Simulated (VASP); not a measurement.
# CaZn3 (Pm-3m) in VASP: further runs

The runs below take CaZn3 through single point, with r2SCAN.

Program: VASP 6.6.1. These are calculated values, not measurements. Logs are shortened: lines on timing, memory, paths and dates and some standing lists are left out, and cuts for length are marked.

## 1. The cell of the first run

It takes space group Pm-3m (No. 221, cubic). The conventional cell has a = 4.392 Å, b = 4.392 Å, c = 4.392 Å, α = 90.00°, β = 90.00°, γ = 90.00°. Within 4.1 Å of Ca (site symmetry m-3m) lie 12 Zn at 3.11 Å. Zn (site symmetry 4/mmm) has 4 Ca at 3.11 Å and 8 Zn at 3.11 Å within 4.1 Å.

## 2. Single point, r2SCAN

File POSCAR:

```
CaZn3
1.0
    4.3918839101      0.0000000000      0.0000000000
    0.0000000000      4.3918839101      0.0000000000
    0.0000000000      0.0000000000      4.3918839101
Ca Zn
1 3
Direct
    0.0000000000      0.0000000000      0.0000000000
    0.5000000000      0.5000000000      0.0000000000
    0.5000000000      0.0000000000      0.5000000000
    0.0000000000      0.5000000000      0.5000000000
```

File INCAR.step1:

```
SYSTEM = CaZn3
PREC = Accurate ; ENCUT = 520
ISMEAR = -1 ; SIGMA = 0.1
LREAL = .FALSE. ; LASPH = .TRUE.
NELM = 100 ; NBANDS = 31
GGA = PE ; ALGO = Normal
EDIFF = 1E-4 ; LWAVE = .TRUE.
LCHARG = .FALSE.
```

File INCAR.step2:

```
SYSTEM = CaZn3
PREC = Accurate ; ENCUT = 520
EDIFF = 1E-7 ; ISMEAR = -1
SIGMA = 0.1 ; LREAL = .FALSE.
LASPH = .TRUE. ; NELM = 100
ALGO = Normal ; ISIF = 2
LWAVE = .FALSE. ; LCHARG = .FALSE.
METAGGA = R2SCAN ; LMIXTAU = .TRUE.
NBANDS = 31 ; ISTART = 1
```

File KPOINTS:

```
Automatic mesh
0
G
  5 5 5
  0 0 0
```

Potentials or basis: VASP PAW PBE potentials, release 64 (Ca_sv, Zn).

Run with:

```console
$ cat potpaw_PBE.64/Ca_sv/POTCAR potpaw_PBE.64/Zn/POTCAR > POTCAR
$ cp INCAR.step1 INCAR
$ mpirun -np 1 vasp_std > vasp.out
$ cp INCAR.step2 INCAR
$ mpirun -np 1 vasp_std > vasp.out
```

OUTCAR:

```text
SYSTEM = CaZn3
   PREC = Accurate
   ENCUT = 520
   EDIFF = 1E-7
   ISMEAR = -1
   LREAL = .FALSE.
   LASPH = .TRUE.
   NELM = 100
   ISIF = 2
   METAGGA = R2SCAN
   ISTART = 1

 ion  position               nearest neighbor table
   1  0.000  0.000  0.000-   2 3.11   3 3.11   4 3.11   3 3.11   4 3.11   2 3.11   4 3.11   4 3.11
                             2 3.11   3 3.11   3 3.11   2 3.11
   2  0.500  0.500  0.000-   1 3.11   1 3.11   1 3.11   1 3.11
   3  0.500  0.000  0.500-   1 3.11   1 3.11   1 3.11   1 3.11
   4  0.000  0.500  0.500-   1 3.11   1 3.11   1 3.11   1 3.11

  LATTYP: Found a simple cubic cell.
 ALAT       =     4.3918839101

  Lattice vectors:

 A1 = (   4.3918839101,   0.0000000000,   0.0000000000)
 A2 = (   0.0000000000,   4.3918839101,   0.0000000000)
 A3 = (   0.0000000000,   0.0000000000,   4.3918839101)

Analysis of symmetry for initial positions (statically):
=====================================================================
 Subroutine PRICEL returns:
 Original cell was already a primitive cell.

 Routine SETGRP: Setting up the symmetry group for a
 simple cubic supercell.

 Subroutine GETGRP returns: Found 48 space group operations
 (whereof 48 operations were pure point group operations)
 out of a pool of 48 trial point group operations.

The static configuration has the point symmetry O_h .

Analysis of symmetry for dynamics (positions and initial velocities):
=====================================================================
 Subroutine PRICEL returns:
 Original cell was already a primitive cell.

 Routine SETGRP: Setting up the symmetry group for a
 simple cubic supercell.

 Subroutine GETGRP returns: Found 48 space group operations
 (whereof 48 operations were pure point group operations)
 out of a pool of 48 trial point group operations.

The dynamic configuration has the point symmetry O_h .

 Subroutine INISYM returns: Found 48 space group operations
 (whereof 48 operations are pure point group operations),
 and found     1 'primitive' translations

----------------------------------------------------------------------------------------

                                     Primitive cell

  volume of cell :      84.7135

  direct lattice vectors                    reciprocal lattice vectors
     4.391883910  0.000000000  0.000000000     0.227692721  0.000000000  0.000000000
     0.000000000  4.391883910  0.000000000     0.000000000  0.227692721  0.000000000
     0.000000000  0.000000000  4.391883910     0.000000000  0.000000000  0.227692721

  length of vectors
     4.391883910  4.391883910  4.391883910     0.227692721  0.227692721  0.227692721

  position of ions in fractional coordinates (direct lattice)
     0.000000000  0.000000000  0.000000000
     0.500000000  0.500000000  0.000000000
     0.500000000  0.000000000  0.500000000
     0.000000000  0.500000000  0.500000000

  ion indices of the primitive-cell ions
   primitive index   ion index
                 1           1
                 2           2
                 3           3
                 4           4

----------------------------------------------------------------------------------------

 KPOINTS: Automatic mesh

Automatic generation of k-mesh.
 Grid dimensions read from file:
 generate k-points for:    5    5    5

 Generating k-lattice:

  Cartesian coordinates                     Fractional coordinates (reciprocal lattice)
     0.045538544  0.000000000  0.000000000     0.200000000  0.000000000  0.000000000
     0.000000000  0.045538544  0.000000000     0.000000000  0.200000000  0.000000000
     0.000000000  0.000000000  0.045538544     0.000000000  0.000000000  0.200000000

  Length of vectors
     0.045538544  0.045538544  0.045538544

  Shift w.r.t. Gamma in fractional coordinates (k-lattice)
     0.000000000  0.000000000  0.000000000

 Subroutine IBZKPT returns following result:
 ===========================================

 Found     10 irreducible k-points:

 Following reciprocal coordinates:
            Coordinates               Weight
  0.000000  0.000000  0.000000      1.000000
  0.200000  0.000000  0.000000      6.000000
  0.400000  0.000000  0.000000      6.000000
  0.200000  0.200000  0.000000     12.000000
  0.400000  0.200000  0.000000     24.000000
  0.400000  0.400000  0.000000     12.000000
  0.200000  0.200000  0.200000      8.000000
  0.400000  0.200000  0.200000     24.000000
  0.400000  0.400000  0.200000     24.000000
  0.400000  0.400000  0.400000      8.000000
   k-points           NKPTS =     10   k-points in BZ     NKDIM =     10   number of bands    NBANDS=     31
   number of dos      NEDOS =    301   number of ions     NIONS =      4
   total plane-waves  NPLWV =  46656
   dimension x,y,z NGX =    36 NGY =   36 NGZ =   36
   dimension x,y,z NGXF=    72 NGYF=   72 NGZF=   72
   ions per type =               1   3
   NGX,Y,Z   is equivalent  to a cutoff of  13.63, 13.63, 13.63 a.u.
   NGXF,Y,Z  is equivalent  to a cutoff of  27.25, 27.25, 27.25 a.u.
 SYSTEM =  CaZn3
   PREC   = accura    normal or accurate (medium, high low for compatibility)
   ISTART =      1    job   : 0-new  1-cont  2-samecut
   ICHARG =      0    charge: 1-file 2-atom 10-const
   ISPIN  =      1    spin polarized calculation?
   LNONCOLLINEAR =      F non collinear calculations
   LSORBIT =      F    spin-orbit coupling
   LASPH  =      T    aspherical Exc in radial PAW
   ENCUT  =  520.0 eV  38.22 Ry    6.18 a.u.   8.17  8.17  8.17*2*pi/ulx,y,z
   NELM   =    100;   NELMIN=  2; NELMDL=  0     # of ELM steps
   EDIFF  = 0.1E-06   stopping-criterion for ELM
   LREAL  =      F    real-space projection
   EDIFFG = 0.1E-05   stopping-criterion for IOM
   NSW    =      0    number of steps for IOM
   IBRION =     -1    ionic relax: 0-MD 1-quasi-New 2-CG
   NFREE  =      0    steps in history (QN), initial steepest desc. (CG)
   ISIF   =      2    stress and relaxation
   ISYM   =      2    0-nonsym 1-usesym 2-fastsym
   POTIM  = 0.5000    time-step for ionic-motion
   TEBEG  =    0.0;   TEEND  =   0.0 temperature during run
   PSTRESS=    0.0 pullay stress
   NELECT =      46.0000    total number of electrons
   NUPDOWN=      -1.0000    fix difference up-down
   EMIN   =  10.00;   EMAX   =-10.00  energy-range for DOS
   EFERMI =   0.00;   METHOD = LEGACY
   ISMEAR =    -1;   SIGMA  =   0.10  broadening in eV -4-tet -1-fermi 0-gaus
   EFERMI_NEDOS =   21; number of points for ismear=-14 and -15
   IALGO  =     38    algorithm
   IMIX   =      4    mixing-type and parameters
     AMIX     =   0.40;   BMIX     =  1.00
     AMIX_MAG =   1.60;   BMIX_MAG =  1.00
  volume/ion in A,a.u.               =      21.18       142.92
  Fermi-wavevector in a.u.,A,eV,Ry     =   1.335601  2.523919 24.270465  1.783829
  Thomas-Fermi vector in A             =   2.464292
   LORBIT       =      0    0 simple, 1 ext, 2 COOP (PROOUT), +10 PAW based schemes
   METAGGA = R2SCAN    functional components
   LHFCALC =     F    Hartree Fock is set to
   AEXX    =    0.0000 exact exchange contribution
   IVDW    =     0    specifies the selected vdW correction
   LEPSILON=     F    determine dielectric tensor
   LRPA    =     F    only Hartree local field effects (RPA)
 non-spin polarized calculation
  energy-cutoff  :      520.00
  volume of cell :       84.71
 maximum number of plane-waves:      2305
 NGX is ok and might be reduce to    36
   NGX = 17   NGY = 17   NGZ = 17

 number of electron      45.9999978 magnetization

 Free energy of the ion-electron system (eV)
  ---------------------------------------------------
  ext. energy  EPLUGINS =         0.00000000
  ---------------------------------------------------
  free energy    TOTEN  =       -33.90423547 eV

  energy without entropy =      -33.83058928  energy(sigma->0) =      -33.86741238

 E-fermi :   2.2484     XC(G=0): -10.8035

 val. band max:        2.1833745100   @ k =   0.4000   0.4000   0.4000
 cond. band min:       2.3428884445   @ k =   0.4000   0.2000   0.2000
 fundamental gap:      0.1595139345
 Fermi energy:         2.2484031127

 k-point     1 :       0.0000    0.0000    0.0000
  band No.  band energies     occupation
      1     -40.4459      2.00000
      2     -20.6115      2.00000
      3     -20.6115      2.00000
      4     -20.6115      2.00000
      5      -5.8719      2.00000
      6      -5.4373      2.00000
[... 23 lines left out ...]
     30       7.9801      0.00000
     31       7.9801      0.00000

 k-point     2 :       0.2000    0.0000    0.0000
  band No.  band energies     occupation
      1     -40.4455      2.00000
      2     -20.6241      2.00000
      3     -20.6109      2.00000
      4     -20.6109      2.00000
      5      -5.5559      2.00000
      6      -5.4160      2.00000
[... 23 lines left out ...]
     30       7.8106      0.00000
     31       8.9176      0.00000

 k-point     3 :       0.4000    0.0000    0.0000
  band No.  band energies     occupation
      1     -40.4448      2.00000
      2     -20.6444      2.00000
      3     -20.6098      2.00000
      4     -20.6098      2.00000
      5      -5.3759      2.00000
      6      -5.3738      2.00000
[... 23 lines left out ...]
     30       7.4380      0.00000
     31       8.4659      0.00000

 k-point     4 :       0.2000    0.2000    0.0000
  band No.  band energies     occupation
      1     -40.4451      2.00000
      2     -20.6239      2.00000
      3     -20.6221      2.00000
      4     -20.6102      2.00000
      5      -5.4179      2.00000
      6      -5.3909      2.00000
[... 23 lines left out ...]
     30       7.3969      0.00000
     31       8.2912      0.00000

 k-point     5 :       0.4000    0.2000    0.0000
  band No.  band energies     occupation
      1     -40.4444      2.00000
      2     -20.6426      2.00000
      3     -20.6212      2.00000
      4     -20.6092      2.00000
      5      -5.3462      2.00000
      6      -5.3301      2.00000
[... 23 lines left out ...]
     30       7.4693      0.00000
     31       8.2251      0.00000

 k-point     6 :       0.4000    0.4000    0.0000
  band No.  band energies     occupation
      1     -40.4437      2.00000
      2     -20.6400      2.00000
      3     -20.6393      2.00000
      4     -20.6081      2.00000
      5      -5.3141      2.00000
      6      -5.2845      2.00000
[... 23 lines left out ...]
     30       7.4902      0.00000
     31       7.5302      0.00000

 k-point     7 :       0.2000    0.2000    0.2000
  band No.  band energies     occupation
      1     -40.4446      2.00000
      2     -20.6236      2.00000
      3     -20.6210      2.00000
      4     -20.6210      2.00000
      5      -5.4296      2.00000
      6      -5.3610      2.00000
[... 23 lines left out ...]
     30       7.4484      0.00000
     31       7.4484      0.00000

 k-point     8 :       0.4000    0.2000    0.2000
  band No.  band energies     occupation
      1     -40.4440      2.00000
      2     -20.6408      2.00000
      3     -20.6210      2.00000
      4     -20.6193      2.00000
      5      -5.3815      2.00000
      6      -5.3208      2.00000
[... 23 lines left out ...]
     30       7.1494      0.00000
     31       8.7442      0.00000

 k-point     9 :       0.4000    0.4000    0.2000
  band No.  band energies     occupation
      1     -40.4433      2.00000
      2     -20.6382      2.00000
      3     -20.6375      2.00000
      4     -20.6183      2.00000
      5      -5.3696      2.00000
      6      -5.3300      2.00000
[... 23 lines left out ...]
     30       7.9179      0.00000
     31       8.1155      0.00000

 k-point    10 :       0.4000    0.4000    0.4000
  band No.  band energies     occupation
      1     -40.4427      2.00000
      2     -20.6356      2.00000
      3     -20.6346      2.00000
      4     -20.6346      2.00000
      5      -5.4167      2.00000
      6      -5.4037      2.00000
[... 23 lines left out ...]
     30       8.1295      0.00000
     31       8.1295      0.00000

------------------------ aborting loop because EDIFF is reached ----------------------------------------

  FORCE on cell =-STRESS in cart. coord.  units (eV):
  Direction    XX          YY          ZZ          XY          YZ          ZX
  --------------------------------------------------------------------------------------
  -------------------------------------------------------------------------------------
  Total       -1.6693669     -1.6693669     -1.6693669      0.0000000     -0.0000000      0.0000000
  in kB      -31.5725612    -31.5725612    -31.5725612      0.0000000     -0.0000000      0.0000000
  external PRESSURE =     -31.5725612 kB  Pullay stress =       0.0000000 kB

 VOLUME and BASIS-vectors are now :
 -----------------------------------------------------------------------------
  energy-cutoff  :      520.00
  volume of cell :       84.71
      direct lattice vectors                 reciprocal lattice vectors
     4.391883910  0.000000000  0.000000000     0.227692721  0.000000000  0.000000000
     0.000000000  4.391883910  0.000000000     0.000000000  0.227692721  0.000000000
     0.000000000  0.000000000  4.391883910     0.000000000  0.000000000  0.227692721

 POSITION                                       TOTAL-FORCE (eV/Angst)
 -----------------------------------------------------------------------------------
      0.00000      0.00000      0.00000         0.000000      0.000000      0.000000
      2.19594      2.19594      0.00000         0.000000      0.000000      0.000000
      2.19594      0.00000      2.19594         0.000000      0.000000      0.000000
      0.00000      2.19594      2.19594         0.000000      0.000000      0.000000
 -----------------------------------------------------------------------------------
    total drift:                                0.000000      0.000000      0.000000

  FREE ENERGIE OF THE ION-ELECTRON SYSTEM (eV)
  ---------------------------------------------------
  free  energy   TOTEN  =       -33.9042354695 eV

  energy  without entropy=      -33.8305892817  energy(sigma->0) =      -33.86741238
```

Run time: 1.8 min. Hardware: 1 thread of AMD EPYC 9R45 (Zen 5), shared host; peak memory 0.19 GiB.

Results:

- Free energy: -33.9042 eV
- Pressure: -3.2 GPa
- Band gap on the k mesh: zero (band 23 reaches 2.71 eV, above the bottom of band 24 at 1.47 eV)

Caveat: the PAW data sets were made with another functional, which shifts forces and pressure a little.

## 3. Single point, r2SCAN

This run uses another cell than the first one, of 21.59 Å³/atom, 1.019 times its volume.

File POSCAR:

```
CaZn3
1.0
    4.4198584471      0.0000000000      0.0000000000
    0.0000000000      4.4198584471      0.0000000000
    0.0000000000      0.0000000000      4.4198584471
Ca Zn
1 3
Direct
    0.0000000000      0.0000000000      0.0000000000
    0.5000000000      0.5000000000      0.0000000000
    0.5000000000      0.0000000000      0.5000000000
    0.0000000000      0.5000000000      0.5000000000
```

File INCAR.step1:

```
PREC     = Accurate       # precision mode
ENCUT    = 520            # plane-wave cutoff, eV
ISMEAR   = -1             # smearing method
SIGMA    = 0.1            # smearing width, eV
LREAL    = F              # projectors in reciprocal space
LASPH    = T              # aspherical terms in the spheres
NELM     = 100            # most SCF steps
NBANDS   = 31             # bands
GGA      = PE             # functional
ALGO     = Normal         # electronic algorithm
EDIFF    = 1E-4           # SCF threshold, eV
LWAVE    = T              # write WAVECAR
LCHARG   = F              # write CHGCAR
```

File INCAR.step2:

```
PREC     = Accurate       # precision mode
ENCUT    = 520            # plane-wave cutoff, eV
EDIFF    = 1E-7           # SCF threshold, eV
ISMEAR   = -1             # smearing method
SIGMA    = 0.1            # smearing width, eV
LREAL    = F              # projectors in reciprocal space
LASPH    = T              # aspherical terms in the spheres
NELM     = 100            # most SCF steps
ALGO     = Normal         # electronic algorithm
ISIF     = 2              # what is computed and relaxed
LWAVE    = F              # write WAVECAR
LCHARG   = F              # write CHGCAR
METAGGA  = R2SCAN         # meta-GGA
LMIXTAU  = T            
NBANDS   = 31             # bands
ISTART   = 1
```

File KPOINTS:

```
Automatic mesh
0
Gamma
  5 5 5
```

Potentials or basis: VASP PAW PBE potentials, release 64 (Ca_sv, Zn).

Run with:

```console
$ cat potpaw_PBE.64/Ca_sv/POTCAR potpaw_PBE.64/Zn/POTCAR > POTCAR
$ cp INCAR.step1 INCAR
$ mpirun -np 1 vasp_std > vasp.out
$ cp INCAR.step2 INCAR
$ mpirun -np 1 vasp_std > vasp.out
```

It took 1.7 min on 1 thread of AMD EPYC 9R45 (Zen 5), shared host; peak memory 0.19 GiB.

Results (log left out):

| Property | Result |
| --- | --- |
| Free energy | -33.8690 eV |
| Pressure | -3.7 GPa |
| Band gap on the k mesh | zero (band 23 reaches 2.63 eV, above the bottom of band 24 at 1.39 eV) |

Levels at points of the mesh, in eV from the Fermi level:
```csv
k point,band 19,band 20,band 21,band 22,band 23,band 24,band 25,band 26
"(0.00, 0.00, 0.00)",-7.04,-7.04,-0.78,-0.78,0.10,0.10,0.10,3.97
```

Caveat: the PAW data sets were made with another functional, which shifts forces and pressure a little.
